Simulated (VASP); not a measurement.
# Ga, phonons on a machine-learned force field: which settings are enough?

Ga, Cmce (no. 64), 4 atoms in the cell. LDA, phonons by finite differences on a machine-learned force field; PAW potentials Ga (LDA set). VASP 6.6.1.

Wanted: phonon sorted within 3 cm⁻¹.

Atoms in the training cell: 48; Target temperature (K): 200.

The series start from Phonon supercell: 2 × 2 × 2; POTIM: 0.015; NFREE: 2. Each series keeps the choices made before it, and each single choice may use up half of a tolerance. Times cover all steps of a run.

## Phonon supercell

| Phonon supercell | Phonon sorted, largest deviation (cm⁻¹) | Time (s) |
|---|---|---|
| 2 × 2 × 1 | 59.7 | 1.2 |
| 2 × 2 × 2 | 13.4 | 1.2 |
| 3 × 3 × 3 | 6.0 | 1.5 |
| 4 × 4 × 3 | 3.8 | 2.5 |
| 5 × 5 × 4 (reference) | 0.0 | 12 |

## POTIM

| POTIM | Phonon sorted, largest deviation (cm⁻¹) | Time (s) |
|---|---|---|
| 0.015 | 0.0 | 12 |
| 0.005 | 0.4 | 14 |
| 0.03 | 0.3 | 14 |
| 0.06 | 0.9 | 14 |
| 0.1 | 2.4 | 13 |

## NFREE

| NFREE | Phonon sorted, largest deviation (cm⁻¹) | Time (s) |
|---|---|---|
| 1 | 2.3 | 12 |
| 2 | 0.1 | 12 |
| 4 (reference) | 0.0 | 15 |

## Question

The rows run from the loosest to the tightest (no order: POTIM). For each series: choose the loosest value from which every tighter one stays within half of the tolerance; where there is no order, keep the first row unless others stay within half of the tolerance and take at least 30 % less time, and then take the fastest.

## Answer

- Phonon supercell: 5 × 5 × 4, the tightest run, since the next looser one is off by more than half of the tolerance (convergence isn't shown beyond it)
- POTIM: 0.015
- NFREE: 2

## All choices together

| Input | Phonon sorted, largest deviation (cm⁻¹) | Time (s) |
|---|---|---|
| primitive cell doubled, single displacements (naive) | 14.2 | 1.2 |
| chosen settings | 0.1 | 12 |
| reference settings throughout | 0.0 | 15 |

The chosen settings stay within the tolerance of the reference run, but the reference itself isn't shown to be converged in: Phonon supercell.

## The input

INCAR.step1:
```
SYSTEM = Ga
ML_LMLFF = .True.
ML_MODE = run
LWAVE = .False.
LCHARG = .False.
IBRION = 2
ISIF = 3
NSW = 300
EDIFFG = -1E-4
```

INCAR.step2:
```
SYSTEM = Ga
ML_LMLFF = .True.
ML_MODE = run
LWAVE = .False.
LCHARG = .False.
IBRION = 6
NFREE = 2
POTIM = 0.015
NSW = 1
ISIF = 2
LPHON_DISPERSION = .True.
PHON_NWRITE = -3
```

KPOINTS:
```
k-points
0
Gamma
  1 1 1
```

QPOINTS:
```
path GXSRAZGYX1A1TY,ZT
10
line-mode
reciprocal
 0.0000000000  0.0000000000  0.0000000000  G
 0.3371409438  0.3371409438  0.0000000000  X

 0.3371409438  0.3371409438  0.0000000000  X
 0.0000000000  0.5000000000  0.0000000000  S

 0.0000000000  0.5000000000  0.0000000000  S
 0.0000000000  0.5000000000  0.5000000000  R

 0.0000000000  0.5000000000  0.5000000000  R
 0.3371409438  0.3371409438  0.5000000000  A

 0.3371409438  0.3371409438  0.5000000000  A
 0.0000000000  0.0000000000  0.5000000000  Z

 0.0000000000  0.0000000000  0.5000000000  Z
[... 7 lines left out ...]

-0.3371409438  0.6628590562  0.0000000000  X1
-0.3371409438  0.6628590562  0.5000000000  A1

-0.3371409438  0.6628590562  0.5000000000  A1
-0.5000000000  0.5000000000  0.5000000000  T

-0.5000000000  0.5000000000  0.5000000000  T
-0.5000000000  0.5000000000  0.0000000000  Y

 0.0000000000  0.0000000000  0.5000000000  Z
-0.5000000000  0.5000000000  0.5000000000  T
```

POSCAR.step1:
```
Ga
1.0
    2.2615000000     -3.8305000000      0.0000000000
    2.2615000000      3.8305000000      0.0000000000
    0.0000000000      0.0000000000      4.5240000000
Ga
4
Direct
    0.3451000000      0.6549000000      0.4190000000
    0.1549000000      0.8451000000      0.9190000000
    0.6549000000      0.3451000000      0.5810000000
    0.8451000000      0.1549000000      0.0810000000
```

POSCAR.step2:
```
Ga
1.0
   11.3075000000    -19.1525000000      0.0000000000
   11.3075000000     19.1525000000      0.0000000000
    0.0000000000      0.0000000000     18.0960000000
Ga
400
Direct
    0.0690200000      0.1309800000      0.1047500000
    0.0690200000      0.1309800000      0.3547500000
    0.0690200000      0.1309800000      0.6047500000
    0.0690200000      0.1309800000      0.8547500000
    0.0690200000      0.3309800000      0.1047500000
    0.0690200000      0.3309800000      0.3547500000
    0.0690200000      0.3309800000      0.6047500000
    0.0690200000      0.3309800000      0.8547500000
    0.0690200000      0.5309800000      0.1047500000
    0.0690200000      0.5309800000      0.3547500000
    0.0690200000      0.5309800000      0.6047500000
    0.0690200000      0.5309800000      0.8547500000
    0.0690200000      0.7309800000      0.1047500000
    0.0690200000      0.7309800000      0.3547500000
    0.0690200000      0.7309800000      0.6047500000
    0.0690200000      0.7309800000      0.8547500000
    0.0690200000      0.9309800000      0.1047500000
    0.0690200000      0.9309800000      0.3547500000
    0.0690200000      0.9309800000      0.6047500000
    0.0690200000      0.9309800000      0.8547500000
    0.2690200000      0.1309800000      0.1047500000
    0.2690200000      0.1309800000      0.3547500000
    0.2690200000      0.1309800000      0.6047500000
    0.2690200000      0.1309800000      0.8547500000
    0.2690200000      0.3309800000      0.1047500000
    0.2690200000      0.3309800000      0.3547500000
    0.2690200000      0.3309800000      0.6047500000
    0.2690200000      0.3309800000      0.8547500000
    0.2690200000      0.5309800000      0.1047500000
    0.2690200000      0.5309800000      0.3547500000
    0.2690200000      0.5309800000      0.6047500000
    0.2690200000      0.5309800000      0.8547500000
    0.2690200000      0.7309800000      0.1047500000
    0.2690200000      0.7309800000      0.3547500000
    0.2690200000      0.7309800000      0.6047500000
    0.2690200000      0.7309800000      0.8547500000
    0.2690200000      0.9309800000      0.1047500000
    0.2690200000      0.9309800000      0.3547500000
    0.2690200000      0.9309800000      0.6047500000
    0.2690200000      0.9309800000      0.8547500000
    0.4690200000      0.1309800000      0.1047500000
    0.4690200000      0.1309800000      0.3547500000
    0.4690200000      0.1309800000      0.6047500000
    0.4690200000      0.1309800000      0.8547500000
    0.4690200000      0.3309800000      0.1047500000
    0.4690200000      0.3309800000      0.3547500000
    0.4690200000      0.3309800000      0.6047500000
    0.4690200000      0.3309800000      0.8547500000
    0.4690200000      0.5309800000      0.1047500000
    0.4690200000      0.5309800000      0.3547500000
    0.4690200000      0.5309800000      0.6047500000
    0.4690200000      0.5309800000      0.8547500000
    0.4690200000      0.7309800000      0.1047500000
    0.4690200000      0.7309800000      0.3547500000
    0.4690200000      0.7309800000      0.6047500000
    0.4690200000      0.7309800000      0.8547500000
    0.4690200000      0.9309800000      0.1047500000
    0.4690200000      0.9309800000      0.3547500000
    0.4690200000      0.9309800000      0.6047500000
    0.4690200000      0.9309800000      0.8547500000
    0.6690200000      0.1309800000      0.1047500000
    0.6690200000      0.1309800000      0.3547500000
    0.6690200000      0.1309800000      0.6047500000
    0.6690200000      0.1309800000      0.8547500000
    0.6690200000      0.3309800000      0.1047500000
    0.6690200000      0.3309800000      0.3547500000
    0.6690200000      0.3309800000      0.6047500000
    0.6690200000      0.3309800000      0.8547500000
    0.6690200000      0.5309800000      0.1047500000
[... 279 lines left out ...]
    0.5690200000      0.4309800000      0.0202500000
    0.5690200000      0.4309800000      0.2702500000
    0.5690200000      0.4309800000      0.5202500000
    0.5690200000      0.4309800000      0.7702500000
    0.5690200000      0.6309800000      0.0202500000
    0.5690200000      0.6309800000      0.2702500000
    0.5690200000      0.6309800000      0.5202500000
    0.5690200000      0.6309800000      0.7702500000
    0.5690200000      0.8309800000      0.0202500000
    0.5690200000      0.8309800000      0.2702500000
    0.5690200000      0.8309800000      0.5202500000
    0.5690200000      0.8309800000      0.7702500000
    0.7690200000      0.0309800000      0.0202500000
    0.7690200000      0.0309800000      0.2702500000
    0.7690200000      0.0309800000      0.5202500000
    0.7690200000      0.0309800000      0.7702500000
    0.7690200000      0.2309800000      0.0202500000
    0.7690200000      0.2309800000      0.2702500000
    0.7690200000      0.2309800000      0.5202500000
    0.7690200000      0.2309800000      0.7702500000
    0.7690200000      0.4309800000      0.0202500000
    0.7690200000      0.4309800000      0.2702500000
    0.7690200000      0.4309800000      0.5202500000
    0.7690200000      0.4309800000      0.7702500000
    0.7690200000      0.6309800000      0.0202500000
    0.7690200000      0.6309800000      0.2702500000
    0.7690200000      0.6309800000      0.5202500000
    0.7690200000      0.6309800000      0.7702500000
    0.7690200000      0.8309800000      0.0202500000
    0.7690200000      0.8309800000      0.2702500000
    0.7690200000      0.8309800000      0.5202500000
    0.7690200000      0.8309800000      0.7702500000
    0.9690200000      0.0309800000      0.0202500000
    0.9690200000      0.0309800000      0.2702500000
    0.9690200000      0.0309800000      0.5202500000
    0.9690200000      0.0309800000      0.7702500000
    0.9690200000      0.2309800000      0.0202500000
    0.9690200000      0.2309800000      0.2702500000
    0.9690200000      0.2309800000      0.5202500000
    0.9690200000      0.2309800000      0.7702500000
    0.9690200000      0.4309800000      0.0202500000
    0.9690200000      0.4309800000      0.2702500000
    0.9690200000      0.4309800000      0.5202500000
    0.9690200000      0.4309800000      0.7702500000
    0.9690200000      0.6309800000      0.0202500000
    0.9690200000      0.6309800000      0.2702500000
    0.9690200000      0.6309800000      0.5202500000
    0.9690200000      0.6309800000      0.7702500000
    0.9690200000      0.8309800000      0.0202500000
    0.9690200000      0.8309800000      0.2702500000
    0.9690200000      0.8309800000      0.5202500000
    0.9690200000      0.8309800000      0.7702500000
```

Commands (each step's output is kept before the next begins):
```
cat potpaw_LDA.64/Ga/POTCAR > POTCAR
cp ../ML_FF.fit ML_FF
cp INCAR.step1 INCAR
cp POSCAR.step1 POSCAR
mpirun -np 1 vasp_gam > vasp.out
cp INCAR.step2 INCAR
cp POSCAR.step2 POSCAR
mpirun -np 8 vasp_gam > vasp.out
```

Limits: The phonons are those of the given lattice: the second step repeats it, not the cell that the first step relaxed.

The chosen input took VASP 6.6.1 12 s on 8 cores (Intel Xeon 6975P-C (Granite Rapids)), a shared host.

## An input that fails: no force field in the folder

What the run shows: ERROR: ML_FF is missing, exiting.
